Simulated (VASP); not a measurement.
# LaTe (Pm-3m) in VASP: single point with PBEsol

Aim: the single point of LaTe with PBEsol.

All numbers are computed with VASP 6.6.1; they aren't measurements. Logs are shortened: lines on timing, memory, paths and dates and some standing lists are left out, and cuts for length are marked.

### 1 The cell of the first run

The structure is cubic, space group Pm-3m (No. 221). The conventional cell has a = 3.936 Å, b = 3.936 Å, c = 3.936 Å, α = 90.00°, β = 90.00°, γ = 90.00°. La (site symmetry m-3m) has 8 Te at 3.41 Å and 6 La at 3.94 Å within 4.5 Å. Within 4.5 Å of Te (site symmetry m-3m) lie 8 La at 3.41 Å and 6 Te at 3.94 Å.

### 2 Single point, PBEsol

Contents of INCAR:

```
  ALGO = Normal
  EDIFF = 1E-6
  ENCUT = 500
  GGA = PS
  GGA_COMPAT = F
  ISIF = 2
  ISMEAR = 1
  LASPH = T
  LCHARG = F
  LMAXMIX = 6
  LREAL = F
  LWAVE = F
  NBANDS = 16
  NELM = 200
  PREC = Accurate
  SIGMA = 0.1
```

Contents of KPOINTS:

```
k-points
0
Gamma
  10 10 10
```

Contents of POSCAR:

```
LaTe
1.0
    3.9360920000      0.0000000000      0.0000000000
    0.0000000000      3.9360920000      0.0000000000
    0.0000000000      0.0000000000      3.9360920000
La Te
1 1
Direct
    0.0000000000      0.0000000000      0.0000000000
    0.5000000000      0.5000000000      0.5000000000
```

Potentials or basis: VASP PAW PBE potentials, release 64 (La, Te).

The run is started by

```
> cat potpaw_PBE.64/La/POTCAR potpaw_PBE.64/Te/POTCAR > POTCAR
> mpirun -np 1 vasp_std > vasp.out
```

OUTCAR:

```text
EDIFF = 1E-6
   ENCUT = 500
   GGA = PS
   ISIF = 2
   ISMEAR = 1
   LASPH = T
   LREAL = F
   NELM = 200
   PREC = Accurate

 ion  position               nearest neighbor table
   1  0.000  0.000  0.000-   2 3.41   2 3.41   2 3.41   2 3.41   2 3.41   2 3.41   2 3.41   2 3.41

   2  0.500  0.500  0.500-   1 3.41   1 3.41   1 3.41   1 3.41   1 3.41   1 3.41   1 3.41   1 3.41

  LATTYP: Found a simple cubic cell.
 ALAT       =     3.9360920000

  Lattice vectors:

 A1 = (   3.9360920000,   0.0000000000,   0.0000000000)
 A2 = (   0.0000000000,   3.9360920000,   0.0000000000)
 A3 = (   0.0000000000,   0.0000000000,   3.9360920000)

Analysis of symmetry for initial positions (statically):
=====================================================================
 Subroutine PRICEL returns:
 Original cell was already a primitive cell.

 Routine SETGRP: Setting up the symmetry group for a
 simple cubic supercell.

 Subroutine GETGRP returns: Found 48 space group operations
 (whereof 48 operations were pure point group operations)
 out of a pool of 48 trial point group operations.

The static configuration has the point symmetry O_h .

Analysis of symmetry for dynamics (positions and initial velocities):
=====================================================================
 Subroutine PRICEL returns:
 Original cell was already a primitive cell.

 Routine SETGRP: Setting up the symmetry group for a
 simple cubic supercell.

 Subroutine GETGRP returns: Found 48 space group operations
 (whereof 48 operations were pure point group operations)
 out of a pool of 48 trial point group operations.

The dynamic configuration has the point symmetry O_h .

 Subroutine INISYM returns: Found 48 space group operations
 (whereof 48 operations are pure point group operations),
 and found     1 'primitive' translations

----------------------------------------------------------------------------------------

                                     Primitive cell

  volume of cell :      60.9812

  direct lattice vectors                    reciprocal lattice vectors
     3.936092000  0.000000000  0.000000000     0.254059102  0.000000000  0.000000000
     0.000000000  3.936092000  0.000000000     0.000000000  0.254059102  0.000000000
     0.000000000  0.000000000  3.936092000     0.000000000  0.000000000  0.254059102

  length of vectors
     3.936092000  3.936092000  3.936092000     0.254059102  0.254059102  0.254059102

  position of ions in fractional coordinates (direct lattice)
     0.000000000  0.000000000  0.000000000
     0.500000000  0.500000000  0.500000000

  ion indices of the primitive-cell ions
   primitive index   ion index
                 1           1
                 2           2

----------------------------------------------------------------------------------------

 KPOINTS: k-points

Automatic generation of k-mesh.
 Grid dimensions read from file:
 generate k-points for:   10   10   10

 Generating k-lattice:

  Cartesian coordinates                     Fractional coordinates (reciprocal lattice)
     0.025405910  0.000000000  0.000000000     0.100000000  0.000000000  0.000000000
     0.000000000  0.025405910  0.000000000     0.000000000  0.100000000  0.000000000
     0.000000000  0.000000000  0.025405910     0.000000000  0.000000000  0.100000000

  Length of vectors
     0.025405910  0.025405910  0.025405910

  Shift w.r.t. Gamma in fractional coordinates (k-lattice)
     0.000000000  0.000000000  0.000000000

 Subroutine IBZKPT returns following result:
 ===========================================

 Found     56 irreducible k-points:

 Following reciprocal coordinates:
            Coordinates               Weight
  0.000000  0.000000  0.000000      1.000000
  0.100000  0.000000  0.000000      6.000000
  0.200000  0.000000  0.000000      6.000000
  0.300000  0.000000  0.000000      6.000000
  0.400000  0.000000  0.000000      6.000000
  0.500000  0.000000  0.000000      3.000000
[... 16 lines left out ...]
  0.200000  0.100000  0.100000     24.000000
  0.300000  0.100000  0.100000     24.000000
 [... further k-points ...]
   k-points           NKPTS =     56   k-points in BZ     NKDIM =     56   number of bands    NBANDS=     16
   number of dos      NEDOS =    301   number of ions     NIONS =      2
   total plane-waves  NPLWV =  27000
   dimension x,y,z NGX =    30 NGY =   30 NGZ =   30
   dimension x,y,z NGXF=    60 NGYF=   60 NGZF=   60
   ions per type =               1   1
   NGX,Y,Z   is equivalent  to a cutoff of  12.67, 12.67, 12.67 a.u.
   NGXF,Y,Z  is equivalent  to a cutoff of  25.34, 25.34, 25.34 a.u.
 SYSTEM =  unknown system
   PREC   = accura    normal or accurate (medium, high low for compatibility)
   ISTART =      0    job   : 0-new  1-cont  2-samecut
   ICHARG =      2    charge: 1-file 2-atom 10-const
   ISPIN  =      1    spin polarized calculation?
   LNONCOLLINEAR =      F non collinear calculations
   LSORBIT =      F    spin-orbit coupling
   LASPH  =      T    aspherical Exc in radial PAW
   ENCUT  =  500.0 eV  36.75 Ry    6.06 a.u.   7.18  7.18  7.18*2*pi/ulx,y,z
   NELM   =    200;   NELMIN=  2; NELMDL= -5     # of ELM steps
   EDIFF  = 0.1E-05   stopping-criterion for ELM
   LREAL  =      F    real-space projection
   EDIFFG = 0.1E-04   stopping-criterion for IOM
   NSW    =      0    number of steps for IOM
   IBRION =     -1    ionic relax: 0-MD 1-quasi-New 2-CG
   NFREE  =      0    steps in history (QN), initial steepest desc. (CG)
   ISIF   =      2    stress and relaxation
   ISYM   =      2    0-nonsym 1-usesym 2-fastsym
   POTIM  = 0.5000    time-step for ionic-motion
   TEBEG  =    0.0;   TEEND  =   0.0 temperature during run
   PSTRESS=    0.0 pullay stress
   NELECT =      17.0000    total number of electrons
   NUPDOWN=      -1.0000    fix difference up-down
   EMIN   =  10.00;   EMAX   =-10.00  energy-range for DOS
   EFERMI =   0.00;   METHOD = LEGACY
   ISMEAR =     1;   SIGMA  =   0.10  broadening in eV -4-tet -1-fermi 0-gaus
   EFERMI_NEDOS =   21; number of points for ismear=-14 and -15
   IALGO  =     38    algorithm
   IMIX   =      4    mixing-type and parameters
     AMIX     =   0.40;   BMIX     =  1.00
     AMIX_MAG =   1.60;   BMIX_MAG =  1.00
  volume/ion in A,a.u.               =      30.49       205.76
  Fermi-wavevector in a.u.,A,eV,Ry     =   1.069447  2.020962 15.561210  1.143717
  Thomas-Fermi vector in A             =   2.205127
   LORBIT       =      0    0 simple, 1 ext, 2 COOP (PROOUT), +10 PAW based schemes
   GGA     = PS    functional components
   LHFCALC =     F    Hartree Fock is set to
   AEXX    =    0.0000 exact exchange contribution
   IVDW    =     0    specifies the selected vdW correction
   LEPSILON=     F    determine dielectric tensor
   LRPA    =     F    only Hartree local field effects (RPA)
 non-spin polarized calculation
 Methfessel and Paxton  Order N= 1 SIGMA  =   0.10
  energy-cutoff  :      500.00
  volume of cell :       60.98
 maximum number of plane-waves:      1596
 NGX is ok and might be reduce to    30
   NGX = 15   NGY = 15   NGZ = 15

 number of electron      17.0000000 magnetization

 Free energy of the ion-electron system (eV)
  ---------------------------------------------------
  ext. energy  EPLUGINS =         0.00000000
  ---------------------------------------------------
  free energy    TOTEN  =       -11.86488680 eV

  energy without entropy =      -11.86362814  energy(sigma->0) =      -11.86446724

 E-fermi :   8.9531     XC(G=0): -10.1627

 val. band max:        8.9246672587   @ k =   0.5000   0.3000   0.1000
 cond. band min:       8.9802876389   @ k =   0.3000   0.2000   0.1000
 fundamental gap:      0.0556203802
 Fermi energy:         8.9530761235

 k-point     1 :       0.0000    0.0000    0.0000
  band No.  band energies     occupation
      1     -24.2488      2.00000
      2      -7.7491      2.00000
      3      -7.7491      2.00000
      4      -7.7491      2.00000
      5      -3.2619      2.00000
      6       7.4764      2.00000
[... 8 lines left out ...]
     15      11.0117      0.00000
     16      11.0117      0.00000

 k-point     2 :       0.1000    0.0000    0.0000
  band No.  band energies     occupation
      1     -24.2449      2.00000
      2      -7.8253      2.00000
      3      -7.7424      2.00000
      4      -7.7424      2.00000
      5      -3.1593      2.00000
      6       6.6496      2.00000
[... 8 lines left out ...]
     15      10.9381     -0.00000
     16      10.9381     -0.00000

 k-point     3 :       0.2000    0.0000    0.0000
  band No.  band energies     occupation
      1     -24.2346      2.00000
      2      -8.0136      2.00000
      3      -7.7248      2.00000
      4      -7.7248      2.00000
      5      -2.8895      2.00000
      6       5.5520      2.00000
[... 8 lines left out ...]
     15      10.8327     -0.00000
     16      10.8327     -0.00000

 k-point     4 :       0.3000    0.0000    0.0000
  band No.  band energies     occupation
      1     -24.2219      2.00000
      2      -8.2280      2.00000
      3      -7.7029      2.00000
      4      -7.7029      2.00000
      5      -2.5440      2.00000
      6       4.5472      2.00000
[... 8 lines left out ...]
     15      10.7786     -0.00000
     16      10.7786     -0.00000
[... 324 lines left out ...]
 k-point    22 :       0.1000    0.1000    0.1000
  band No.  band energies     occupation
      1     -24.2371      2.00000
      2      -7.8444      2.00000
      3      -7.7901      2.00000
      4      -7.7901      2.00000
      5      -2.9826      2.00000
      6       6.5177      2.00000
[... 8 lines left out ...]
     15      10.8205     -0.00000
     16      10.9826      0.00000

 k-point    23 :       0.2000    0.1000    0.1000
  band No.  band energies     occupation
      1     -24.2270      2.00000
      2      -7.9962      2.00000
      3      -7.7933      2.00000
      4      -7.7716      2.00000
      5      -2.7630      2.00000
      6       5.6025      2.00000
[... 8 lines left out ...]
     15      10.7771     -0.00000
     16      10.8560     -0.00000

 k-point    24 :       0.3000    0.1000    0.1000
  band No.  band energies     occupation
      1     -24.2144      2.00000
      2      -8.1983      2.00000
      3      -7.7671      2.00000
      4      -7.7484      2.00000
      5      -2.4860      2.00000
      6       4.6951      2.00000
[... 8 lines left out ...]
     15      10.7447     -0.00000
     16      10.7902     -0.00000

 [... further k-points ...]

------------------------ aborting loop because EDIFF is reached ----------------------------------------

  FORCE on cell =-STRESS in cart. coord.  units (eV):
  Direction    XX          YY          ZZ          XY          YZ          ZX
  --------------------------------------------------------------------------------------
  -------------------------------------------------------------------------------------
  Total       -1.1205526     -1.1205526     -1.1205526      0.0000000      0.0000000     -0.0000000
  in kB      -29.4406300    -29.4406300    -29.4406300      0.0000000      0.0000000     -0.0000000
  external PRESSURE =     -29.4406300 kB  Pullay stress =       0.0000000 kB

 VOLUME and BASIS-vectors are now :
 -----------------------------------------------------------------------------
  energy-cutoff  :      500.00
  volume of cell :       60.98
      direct lattice vectors                 reciprocal lattice vectors
     3.936092000  0.000000000  0.000000000     0.254059102  0.000000000  0.000000000
     0.000000000  3.936092000  0.000000000     0.000000000  0.254059102  0.000000000
     0.000000000  0.000000000  3.936092000     0.000000000  0.000000000  0.254059102

 POSITION                                       TOTAL-FORCE (eV/Angst)
 -----------------------------------------------------------------------------------
      0.00000      0.00000      0.00000         0.000000      0.000000      0.000000
      1.96805      1.96805      1.96805         0.000000      0.000000      0.000000
 -----------------------------------------------------------------------------------
    total drift:                                0.000000     -0.000000     -0.000000

  FREE ENERGIE OF THE ION-ELECTRON SYSTEM (eV)
  ---------------------------------------------------
  free  energy   TOTEN  =       -11.8648867968 eV

  energy  without entropy=      -11.8636281402  energy(sigma->0) =      -11.86446724
```

It took 68 s on 1 thread of Intel Xeon 8481C, shared host; peak memory 0.22 GiB.

Results:

- Free energy: -11.8649 eV
- Pressure: -2.9 GPa
- Band gap on the k mesh: zero (an odd number of electrons rules out a gap without spin polarisation)

Caveat: the PAW data sets were made with another functional, which shifts forces and pressure a little; spin-orbit coupling is left out, which moves the levels of the heavy elements; an odd number of electrons without spin polarisation forces a metal; a magnetic or distorted state may lie lower.

The gap in the log of VASP goes by the Fermi energy; the results here count the filled bands.